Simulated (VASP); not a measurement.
**NiPS3: magnetic orders**

Is NiPS3 a ferromagnet or an antiferromagnet at this level? The start is a computed cell from the Materials Project.

Calculated with VASP 6.6.1; PBE, DFT+U (Ni d 6 eV), spin-polarised, from parallel moments; plane waves and PAW (Ni, P, S), in the first sound run; inputs show where later runs differ.

## 1. Starting point

Symmetry: C2/m, No. 12, monoclinic system. Conventional cell: a = 5.820 Å, b = 10.084 Å, c = 6.896 Å, α = 90.00°, β = 106.22°, γ = 90.00°. Ni has 6 S at 2.43 to 2.44 Å nearest. Nearest to P lie 3 S at 2.06 Å and 1 P at 2.18 Å. S has 1 P at 2.06 Å and 2 Ni at 2.43 to 2.44 Å nearest. Nearest to S lie 1 P at 2.06 Å and 2 Ni at 2.44 Å. Farther neighbours and most contacts between anions are not listed.

As a file:

```xyz
10
Lattice="2.9098 -5.0420 0.0000 2.9098 5.0420 0.0000 -1.9263 0.0000 6.6214" Properties=species:S:1:pos:R:3 pbc="T T T"
Ni    2.9098    1.6827    0.0000
Ni    2.9098   -1.6827    0.0000
P     0.0037    0.0000    1.0917
P     3.8895    0.0000    5.5297
S     1.0085    1.7433    1.5178
S     2.8847    1.7433    5.1036
S     0.0840    0.0000    5.1028
S     3.8093    0.0000    1.5186
S     1.0085   -1.7433    1.5178
S     2.8847   -1.7433    5.1036
```

## 2. Magnetic order, 10 atoms, start order ferro

Each run starts from other signs of the moments at the same geometry and cutoff; gentle mixing helps it keep them. Any wave vector in a name is a fraction of the reciprocal vectors of the first cell as typed.

The input, INCAR:

```
SYSTEM = NiPS3
PREC = Normal
ENCUT = 350
EDIFF = 1E-06
NELM = 150
ISMEAR = -1
SIGMA = 0.02
LREAL = .FALSE.
ALGO = Normal
GGA = PE
NBANDS = 43
ISPIN = 2
MAGMOM = 2 2 0 0 0 0 0 0 0 0
LDAU = .TRUE.
LDAUTYPE = 2
LDAUL = 2 -1 -1
LDAUU = 6 0 0
LDAUJ = 0 0 0
LDAUPRINT = 1
LASPH = .TRUE.
LMAXMIX = 4
LORBIT = 11
LWAVE = .FALSE.
LCHARG = .TRUE.
KPAR = 4
AMIX = 0.2
BMIX = 1E-04
AMIX_MAG = 0.8
BMIX_MAG = 1E-04
```

The input, POSCAR:

```
NiPS3
1.0
    2.9097750000     -5.0420210000      0.0000000000
    2.9097750000      5.0420210000      0.0000000000
   -1.9263320000      0.0000000000      6.6214300000
Ni P S
2 2 6
Direct
    0.3331320000      0.6668680000      0.0000000000
    0.6668680000      0.3331320000      0.0000000000
    0.0552140000      0.0552140000      0.1648810000
    0.9447860000      0.9447860000      0.8351190000
    0.0762910000      0.4220480000      0.2292310000
    0.5779520000      0.9237090000      0.7707690000
    0.2695210000      0.2695210000      0.7706540000
    0.7304790000      0.7304790000      0.2293460000
    0.4220480000      0.0762910000      0.2292310000
    0.9237090000      0.5779520000      0.7707690000
```

The input, KPOINTS:

```
Automatic mesh
0
Gamma
6 6 4
0 0 0
```

Potentials, in the order of the species: Ni, P and S (PBE family, release 64).

Launch:

```bash
$ mpirun -np 4 vasp_std
```

What it wrote:

```text
[banner, memory and clock lines left out]
running    4 mpi-ranks, on    1 nodes
 distrk:  each k-point on    1 cores,    4 groups
 distr:  one band on    1 cores,    1 groups

 POSCAR found type information on POSCAR NiP S
 POSCAR found :  3 types and      10 ions
 LDA part: xc-table for (Slater+PW92), standard interpolation
 POSCAR, INCAR and KPOINTS ok, starting setup
 FFT: planning ... GRIDC
 FFT: planning ... GRID_SOFT
 FFT: planning ... GRID
 WAVECAR not read
 entering main loop
       N       E                     dE             d eps       ncg     rms          rms(c)
DAV:   1     0.418427588230E+03    0.41843E+03   -0.22494E+04  8084   0.108E+03
DAV:   2     0.715003532113E+01   -0.41128E+03   -0.39070E+03  8986   0.274E+02
DAV:   3    -0.412058692915E+02   -0.48356E+02   -0.47136E+02 10113   0.108E+02
DAV:   4    -0.428080538890E+02   -0.16022E+01   -0.15885E+01  9848   0.214E+01
DAV:   5    -0.428670424562E+02   -0.58989E-01   -0.58901E-01 10714   0.393E+00    0.282E+01
DAV:   6    -0.431763294293E+02   -0.30929E+00   -0.10669E+01 10489   0.532E+01    0.240E+01
DAV:   7    -0.435781999033E+02   -0.40187E+00   -0.23607E+00 10757   0.127E+01    0.174E+01
DAV:   8    -0.440007763747E+02   -0.42258E+00   -0.80471E-01 10985   0.734E+00    0.930E+00
DAV:   9    -0.442082984691E+02   -0.20752E+00   -0.73368E-01 11388   0.169E+01    0.254E+00
DAV:  10    -0.442632994660E+02   -0.55001E-01   -0.32736E-01 10964   0.501E+00    0.140E+00
DAV:  11    -0.442513382867E+02    0.11961E-01   -0.87098E-02 11397   0.443E+00    0.775E-01
DAV:  12    -0.442566638062E+02   -0.53255E-02   -0.26043E-02 10338   0.223E+00    0.456E-01
DAV:  13    -0.442581872399E+02   -0.15234E-02   -0.38550E-03 11128   0.639E-01    0.300E-01
DAV:  14    -0.442593965134E+02   -0.12093E-02   -0.12583E-03 12452   0.423E-01    0.176E-01
DAV:  15    -0.442599339217E+02   -0.53741E-03   -0.10453E-03 12547   0.434E-01    0.809E-02
DAV:  16    -0.442602558900E+02   -0.32197E-03   -0.67598E-04 12483   0.218E-01    0.555E-02
DAV:  17    -0.442603041684E+02   -0.48278E-04   -0.81839E-05 11469   0.813E-02    0.425E-02
DAV:  18    -0.442603499013E+02   -0.45733E-04   -0.49936E-05 12432   0.110E-01    0.235E-02
DAV:  19    -0.442603679720E+02   -0.18071E-04   -0.38993E-05 10701   0.758E-02    0.142E-02
DAV:  20    -0.442603766617E+02   -0.86898E-05   -0.14773E-05 11466   0.586E-02    0.102E-02
DAV:  21    -0.442603788176E+02   -0.21559E-05   -0.57356E-06  8520   0.184E-02    0.872E-03
DAV:  22    -0.442603794090E+02   -0.59142E-06   -0.48473E-07  4798   0.870E-03
   1 F= -.44260379E+02 E0= -.44260379E+02  d E =-.333306E-11  mag=     4.0000
```

The job ended after 51 s (4 MPI ranks of Intel Xeon 6975P-C (Granite Rapids), shared host; peak memory 1.6 GiB).

The logs omit lines about the potential files and the build; timing stands in the text.

Parts of OUTCAR (step 2):

```text
ion  position               nearest neighbor table
   1  0.333  0.667  0.000-   5 2.43   6 2.43   9 2.44  10 2.44   7 2.44   8 2.44
   2  0.667  0.333  0.000-   9 2.43  10 2.43   5 2.44   6 2.44   7 2.44   8 2.44
   3  0.055  0.055  0.165-   5 2.06   9 2.06   8 2.06   4 2.18
   4  0.945  0.945  0.835-   6 2.06  10 2.06   7 2.06   3 2.18
   5  0.076  0.422  0.229-   3 2.06   1 2.43   2 2.44
   6  0.578  0.924  0.771-   4 2.06   1 2.43   2 2.44
   7  0.270  0.270  0.771-   4 2.06   2 2.44   1 2.44
   8  0.730  0.730  0.229-   3 2.06   2 2.44   1 2.44
   9  0.422  0.076  0.229-   3 2.06   2 2.43   1 2.44
  10  0.924  0.578  0.771-   4 2.06   2 2.43   1 2.44

  LATTYP: Found a base centered monoclinic cell.
 ALAT       =     5.8195500000
 B/A-ratio  =     1.7327872430
 C/A-ratio  =     1.1849623040
 COS(beta)  =    -0.2793426189

 Subroutine GETGRP returns: Found  4 space group operations
 (whereof  4 operations were pure point group operations)

The static configuration has the point symmetry C_2h.

 Found     47 irreducible k-points:

   k-points           NKPTS =     47   k-points in BZ     NKDIM =     47   number of bands    NBANDS=     43

   dimension x,y,z NGX =    28 NGY =   28 NGZ =   32
   dimension x,y,z NGXF=    56 NGYF=   56 NGZF=   64

   ENCUT  =  350.0 eV  25.72 Ry    5.07 a.u.   8.88  8.88 10.52*2*pi/ulx,y,z

   NELECT =      66.0000    total number of electrons

 k-points in reciprocal lattice and weights: Automatic mesh
   0.00000000  0.00000000  0.00000000       0.007
   0.16666667  0.00000000 -0.00000000       0.028
   0.33333333  0.00000000 -0.00000000       0.028
   0.50000000  0.00000000 -0.00000000       0.014
   0.16666667  0.16666667 -0.00000000       0.014
   0.33333333  0.16666667 -0.00000000       0.028
   0.50000000  0.16666667  0.00000000       0.028
  -0.33333333  0.16666667  0.00000000       0.028
  -0.16666667  0.16666667  0.00000000       0.014
[...]
-0.33333333  0.33333333  0.50000000       0.014
   0.50000000  0.50000000  0.50000000       0.007

atom =   1  type =  1  l = 2

 onsite density matrix

spin component  1

  0.9756  0.0203 -0.0000  0.0000  0.0000
  0.0203  0.9946  0.0000 -0.0000 -0.0000
 -0.0000  0.0000  0.9683 -0.0000 -0.0000
  0.0000 -0.0000 -0.0000  0.9948 -0.0203
  0.0000 -0.0000 -0.0000 -0.0203  0.9757

spin component  2

  0.7338 -0.3355 -0.0000 -0.0000 -0.0000
 -0.3355  0.4535 -0.0000  0.0000  0.0000
 -0.0000 -0.0000  0.9642 -0.0004  0.0002
 -0.0000  0.0000 -0.0004  0.4563  0.3342
 -0.0000  0.0000  0.0002  0.3342  0.7343

 occupancies and eigenvectors

  o =  0.2301  v =  0.0000  0.0000  0.0000  0.0000  0.0000  0.5543  0.8323  0.0000  0.0000  0.0000      0.0000  0.0000  0.0000  0.0000  0.0000  0.0000  0.0000  0.0000  0.0000  0.0000
  o =  0.2333  v =  0.0000  0.0000  0.0000  0.0000  0.0000  0.0000  0.0000 -0.0007 -0.8318  0.5550      0.0000  0.0000  0.0000  0.0000  0.0000  0.0000  0.0000  0.0000  0.0000  0.0000
  o =  0.9572  v =  0.0000  0.0000  0.0000  0.0000  0.0000 -0.8323  0.5543  0.0000  0.0000  0.0000      0.0000  0.0000  0.0000  0.0000  0.0000  0.0000  0.0000  0.0000  0.0000  0.0000
  o =  0.9573  v =  0.0000  0.0000  0.0000  0.0000  0.0000  0.0000  0.0000 -0.0056 -0.5550 -0.8318      0.0000  0.0000  0.0000  0.0000  0.0000  0.0000  0.0000  0.0000  0.0000  0.0000
  o =  0.9628  v = -0.8441  0.5363 -0.0000  0.0000  0.0000  0.0000  0.0000  0.0000  0.0000  0.0000      0.0000  0.0000  0.0000  0.0000  0.0000  0.0000  0.0000  0.0000  0.0000  0.0000
  o =  0.9628  v =  0.0000 -0.0000  0.0061  0.5359  0.8443  0.0000  0.0000  0.0000  0.0000  0.0000      0.0000  0.0000  0.0000  0.0000  0.0000  0.0000  0.0000  0.0000  0.0000  0.0000
  o =  0.9642  v =  0.0000  0.0000  0.0000  0.0000  0.0000  0.0000 -0.0000  1.0000 -0.0036 -0.0043      0.0000  0.0000  0.0000  0.0000  0.0000  0.0000  0.0000  0.0000  0.0000  0.0000
  o =  0.9683  v =  0.0000  0.0000  1.0000 -0.0031 -0.0052  0.0000  0.0000  0.0000  0.0000  0.0000      0.0000  0.0000  0.0000  0.0000  0.0000  0.0000  0.0000  0.0000  0.0000  0.0000
  o =  1.0075  v = -0.5363 -0.8441  0.0000 -0.0000 -0.0000  0.0000  0.0000  0.0000  0.0000  0.0000      0.0000  0.0000  0.0000  0.0000  0.0000  0.0000  0.0000  0.0000  0.0000  0.0000
  o =  1.0077  v =  0.0000  0.0000  0.0002 -0.8443  0.5359  0.0000  0.0000  0.0000  0.0000  0.0000      0.0000  0.0000  0.0000  0.0000  0.0000  0.0000  0.0000  0.0000  0.0000  0.0000

atom =   2  type =  1  l = 2

 onsite density matrix

spin component  1

spin component  2

 occupancies and eigenvectors

 average (electrostatic) potential at core
       1 -87.3942       2 -87.3942       3 -85.6233       4 -85.6233       5 -86.8328
       6 -86.8328       7 -86.8534       8 -86.8534       9 -86.8328      10 -86.8328

 E-fermi :   4.9602

 spin component 1
 k-point     1 :       0.0000    0.0000    0.0000
  band No.  band energies     occupation
    ...
     31       3.0974      1.00000
     32       3.5391      1.00000
     33       3.5944      1.00000
     34       4.1185      1.00000
     35       4.1392      1.00000
     36       6.8667      0.00000
     37       7.4193      0.00000
     38       8.0359      0.00000
     39       8.1471      0.00000
     40       8.4536      0.00000
    ...

 k-point     2 :       0.1667    0.0000   -0.0000
  band No.  band energies     occupation
    ...
     31       2.9884      1.00000
     32       3.5067      1.00000
     33       3.5207      1.00000
     34       3.7331      1.00000
     35       4.0303      1.00000
     36       7.1867      0.00000
     37       7.6085      0.00000
     38       8.1256      0.00000
     39       8.1958      0.00000
     40       8.3969      0.00000
    ...

 k-point     3 :       0.3333    0.0000   -0.0000
  band No.  band energies     occupation
    ...
     31       2.9274      1.00000
     32       3.3726      1.00000
     33       3.5090      1.00000
     34       3.8310      1.00000
     35       3.9790      1.00000
     36       7.2498      0.00000
     37       7.4149      0.00000
     38       8.0125      0.00000
     39       8.2189      0.00000
     40       8.5517      0.00000
    ...

 k-point     4 :       0.5000    0.0000   -0.0000
  band No.  band energies     occupation
    ...
     31       3.1514      1.00000
     32       3.2037      1.00000
     33       3.3721      1.00000
     34       3.9421      1.00000
     35       4.1775      1.00000
     36       7.0730      0.00000
     37       7.1260      0.00000
     38       7.9283      0.00000
     39       8.1670      0.00000
     40       8.2940      0.00000
    ...

 k-point     5 :       0.1667    0.1667   -0.0000
  band No.  band energies     occupation
    ...
     31       2.9584      1.00000
     32       3.0691      1.00000
     33       3.6650      1.00000
     34       3.6997      1.00000
     35       3.9939      1.00000
     36       7.1423      0.00000
     37       7.3786      0.00000
     38       8.0875      0.00000
     39       8.3044      0.00000
     40       8.5460      0.00000
    ...

 k-point     6 :       0.3333    0.1667   -0.0000
  band No.  band energies     occupation
    ...
     31       3.1143      1.00000
     32       3.2958      1.00000
     33       3.4960      1.00000
     34       3.8262      1.00000
     35       4.2011      1.00000
     36       6.8974      0.00000
     37       6.9582      0.00000
     38       7.8856      0.00000
     39       8.0832      0.00000
     40       8.3200      0.00000
    ...

  Total        1.6525352      1.5980802      3.2442664      0.0000000      0.0000000     -0.0342491
  in kB       13.6274767     13.1784192     26.7535390      0.0000000      0.0000000     -0.2824316
  external PRESSURE =      17.8531449 kB  Pullay stress =       0.0000000 kB

  energy-cutoff  :      350.00
  volume of cell :      194.29
      direct lattice vectors                 reciprocal lattice vectors
     2.909775000 -5.042021000  0.000000000     0.171834592 -0.099166584  0.049990783
     2.909775000  5.042021000  0.000000000     0.171834592  0.099166584  0.049990783
    -1.926332000  0.000000000  6.621430000     0.000000000  0.000000000  0.151024779

 POSITION                                       TOTAL-FORCE (eV/Angst)
 -----------------------------------------------------------------------------------
      2.90977      1.68270      0.00000         0.000000     -0.002119     -0.000000
      2.90977     -1.68270      0.00000         0.000000      0.002119     -0.000000
      0.00371      0.00000      1.09175         0.009184     -0.000000     -0.278210
      3.88951      0.00000      5.52968        -0.009184     -0.000000      0.278210
      1.00848      1.74331      1.51784        -0.180046     -0.309726      0.353726
      2.88474      1.74331      5.10359         0.180046     -0.309726     -0.353726
      0.08396      0.00000      5.10283        -0.357276     -0.000000     -0.356270
      3.80926      0.00000      1.51860         0.357276     -0.000000      0.356270
      1.00848     -1.74331      1.51784        -0.180046      0.309726      0.353726
      2.88474     -1.74331      5.10359         0.180046      0.309726     -0.353726
 -----------------------------------------------------------------------------------
    total drift:                                0.000000     -0.000000     -0.000000

  FREE ENERGIE OF THE ION-ELECTRON SYSTEM (eV)
  ---------------------------------------------------
  free  energy   TOTEN  =       -44.2603794090 eV

  energy  without entropy=      -44.2603794090  energy(sigma->0) =      -44.26037941

 total charge
# of ion       s       p       d       tot
------------------------------------------
    1        0.374   0.419   8.227   9.020
    2        0.374   0.419   8.227   9.020
    3        0.995   1.423   0.000   2.418
    4        0.995   1.423   0.000   2.418
    5        1.359   2.362   0.000   3.720
    6        1.359   2.362   0.000   3.720
    7        1.358   2.363   0.000   3.721
    8        1.358   2.363   0.000   3.721
    9        1.359   2.362   0.000   3.720
   10        1.359   2.362   0.000   3.720
--------------------------------------------------
tot         10.887  17.856  16.454  45.197

 magnetization (x)
# of ion       s       p       d       tot
------------------------------------------
    1        0.005   0.003   1.566   1.574
    2        0.005   0.003   1.566   1.574
    3        0.001   0.007   0.000   0.008
    4        0.001   0.007   0.000   0.008
    5        0.009   0.075   0.000   0.084
    6        0.009   0.075   0.000   0.084
    7        0.009   0.075   0.000   0.084
    8        0.009   0.075   0.000   0.084
    9        0.009   0.075   0.000   0.084
   10        0.009   0.075   0.000   0.084
--------------------------------------------------
tot          0.067   0.468   3.132   3.667

[... 6 further parts left out ...]
```

The magnetic state follows from one typed start and may not be the lowest. The gap is read on the k-mesh alone, so it is an upper bound where the band edges lie off the mesh.

Numbers from this step:

```
electronic cycles                                 : 22
electrons                                         : 66
free energy (TOTEN)                               : -44.26 eV
Fermi energy                                      : 4.960 eV
moment of the cell, from the last line of the log : 4 μB
metallic                                          : no
gap on the k-mesh                                 : 1.385 eV
least direct gap on the k-mesh                    : 1.409 eV
```

Spin moment in the PAW sphere by atom:

| atom | spin moment in the PAW sphere (μB) |
| --- | --- |
| Ni1 | 1.57 |
| Ni2 | 1.57 |
| P3 | 0.01 |
| P4 | 0.01 |
| S5 | 0.08 |
| S6 | 0.08 |
| S7 | 0.08 |
| S8 | 0.08 |
| S9 | 0.08 |
| S10 | 0.08 |

Force by atom:

| atom | x (eV/Å) | y (eV/Å) | z (eV/Å) | size |
| --- | --- | --- | --- | --- |
| Ni1 | 0.000 | -0.002 | 0.000 | 0.002 |
| Ni2 | 0.000 | 0.002 | 0.000 | 0.002 |
| P3 | 0.009 | 0.000 | -0.278 | 0.278 |
| P4 | -0.009 | 0.000 | 0.278 | 0.278 |
| S5 | -0.180 | -0.310 | 0.354 | 0.503 |
| S6 | 0.180 | -0.310 | -0.354 | 0.503 |
| S7 | -0.357 | 0.000 | -0.356 | 0.505 |
| S8 | 0.357 | 0.000 | 0.356 | 0.505 |
| S9 | -0.180 | 0.310 | 0.354 | 0.503 |
| S10 | 0.180 | 0.310 | -0.354 | 0.503 |

Spin density in the ac plane of the conventional cell at fractional y = 0.000, with atoms of P and S within 0.2 Å of it.

Values in units of 1e-2 e/Å³, 18 rows by 16 columns, each cell a mean:
```
 0.4  0.2  0.2  0.4  0.6  0.5  0.2 -0.1 -0.2 -0.1 -0.1  0.0  0.0  0.1  0.2  0.4
 0.3  0.2  0.5  1.4  2.6  2.4  1.2  0.3 -0.1 -0.1  0.0  0.1  0.2  0.3  0.3  0.3
-0.2 -0.1  0.7  2.7  4.6  4.2  2.6  0.8  0.1  0.0  0.1  0.2  0.4  0.4  0.1 -0.1
 0.0 -0.1  0.5  1.1  0.4  2.0  2.3  0.8  0.2  0.2  0.3  0.5  0.6  0.7  0.6  0.5
 0.8  0.6  1.1  0.7 -1.1  0.2  0.8  0.4  0.2  0.2  0.4  0.5  0.8  1.2  1.8  1.6
 0.8  1.0  1.7  1.6  0.0 -0.3  0.0  0.1  0.1  0.2  0.3  0.5  0.7  1.1  1.3  1.1
 0.5  0.8  1.0  0.7  0.0 -0.2 -0.1  0.0  0.1  0.2  0.2  0.3  0.4  0.5  0.5  0.5
 0.3  0.4  0.4  0.2  0.0  0.0  0.0  0.0  0.1  0.1  0.1  0.1  0.2  0.2  0.2  0.2
 0.2  0.2  0.1  0.1  0.0  0.0  0.0  0.0  0.0  0.0  0.0  0.1  0.1  0.1  0.1  0.1
 0.2  0.2  0.1  0.1  0.1  0.1  0.1  0.1  0.0  0.0  0.0  0.0  0.1  0.2  0.2  0.2
 0.3  0.3  0.3  0.3  0.2  0.2  0.1  0.1  0.0  0.0 -0.1 -0.1  0.2  0.5  0.6  0.4
 0.7  0.8  0.8  0.6  0.4  0.3  0.2  0.1  0.1  0.0 -0.2 -0.3  0.6  1.4  1.1  0.7
 1.1  1.6  1.5  0.9  0.6  0.4  0.3  0.2  0.1  0.2  0.0 -0.5  0.7  1.9  1.2  0.8
 1.0  1.4  1.2  0.9  0.6  0.4  0.3  0.2  0.3  1.1  1.5 -0.6 -0.5  0.8  0.4  0.3
 0.0  0.1  0.4  0.6  0.5  0.3  0.1  0.1  0.5  1.9  3.3  2.8  2.6  1.3  0.0 -0.3
 0.1  0.1  0.4  0.3  0.2  0.1  0.0  0.0  0.3  1.3  3.1  4.3  3.3  1.3  0.2  0.0
 0.4  0.3  0.2  0.1  0.0  0.0 -0.1 -0.1 -0.1  0.3  1.1  1.5  1.2  0.5  0.2  0.3
 0.4  0.2  0.1  0.1  0.1  0.0 -0.1 -0.2 -0.2 -0.1  0.1  0.3  0.2  0.1  0.1  0.3
```
Columns run along a (5.8 Å), rows up along c (6.9 Å), edges of the conventional cell, whose origin can differ from the input's. Atoms in or near the plane, at fractional coordinates: P at (0.06, 0.16), P at (0.94, 0.84), S at (0.27, 0.77), S at (0.73, 0.23).

Valence density in the ac plane of the conventional cell at fractional y = 0.000, with atoms of P and S within 0.2 Å of it. It is the smooth field of the valence electrons, not physical close to the nuclei.

Ten even steps from '_' (-0.1 e/Å³) to '@' (1.1 e/Å³), each cell a mean:
```
##++--::::----::::........--++##
****====****++--::......::==++++
==####%%@@@@%%==::....::--++::__
##%%@@%%::**%%==......::==++--::
**##@@##==%%**--......::--++++++
--==##@@@@##==::........::------
::::==++++--::..................
....::::::......................
................................
................................
......................::----::..
::::::::..........::--**%%**==::
======--::........--##@@%%@@**==
++==++==::......::++%%----@@%%##
::__==++::......::**@@**##@@%%%%
::--++--::......::++%%@@##******
##**==::........::--====----==**
%%**--::........::::::::::::==**
```
Columns run along a (5.8 Å), rows up along c (6.9 Å), edges of the conventional cell, whose origin can differ from the input's. Atoms in or near the plane, at fractional coordinates: P at (0.06, 0.16), P at (0.94, 0.84), S at (0.27, 0.77), S at (0.73, 0.23).

The largest moment at the end is 1.57 μB, and the moments of the cell sum to 4.00 μB.

(Part 1 of 3 ends here.)

[Lines on the potential files, build, host, timing and source positions are cut from VASP's logs without a mark.]

[Logs are printed without paths, hosts, clocks, repeated set-up lines and the standing remarks that a program may print on its own settings, such as how far it seeks lower states.]

[Hosts, paths, dates, database ids (printed as entryN), source tags and the programs' standing remarks are cut or masked in the printed files.]

[Runs that stopped without an error message from VASP are left out.]

[In band tables of VASP the shares of atoms and orbitals are scaled to a sum of 1 inside the atoms' spheres.]
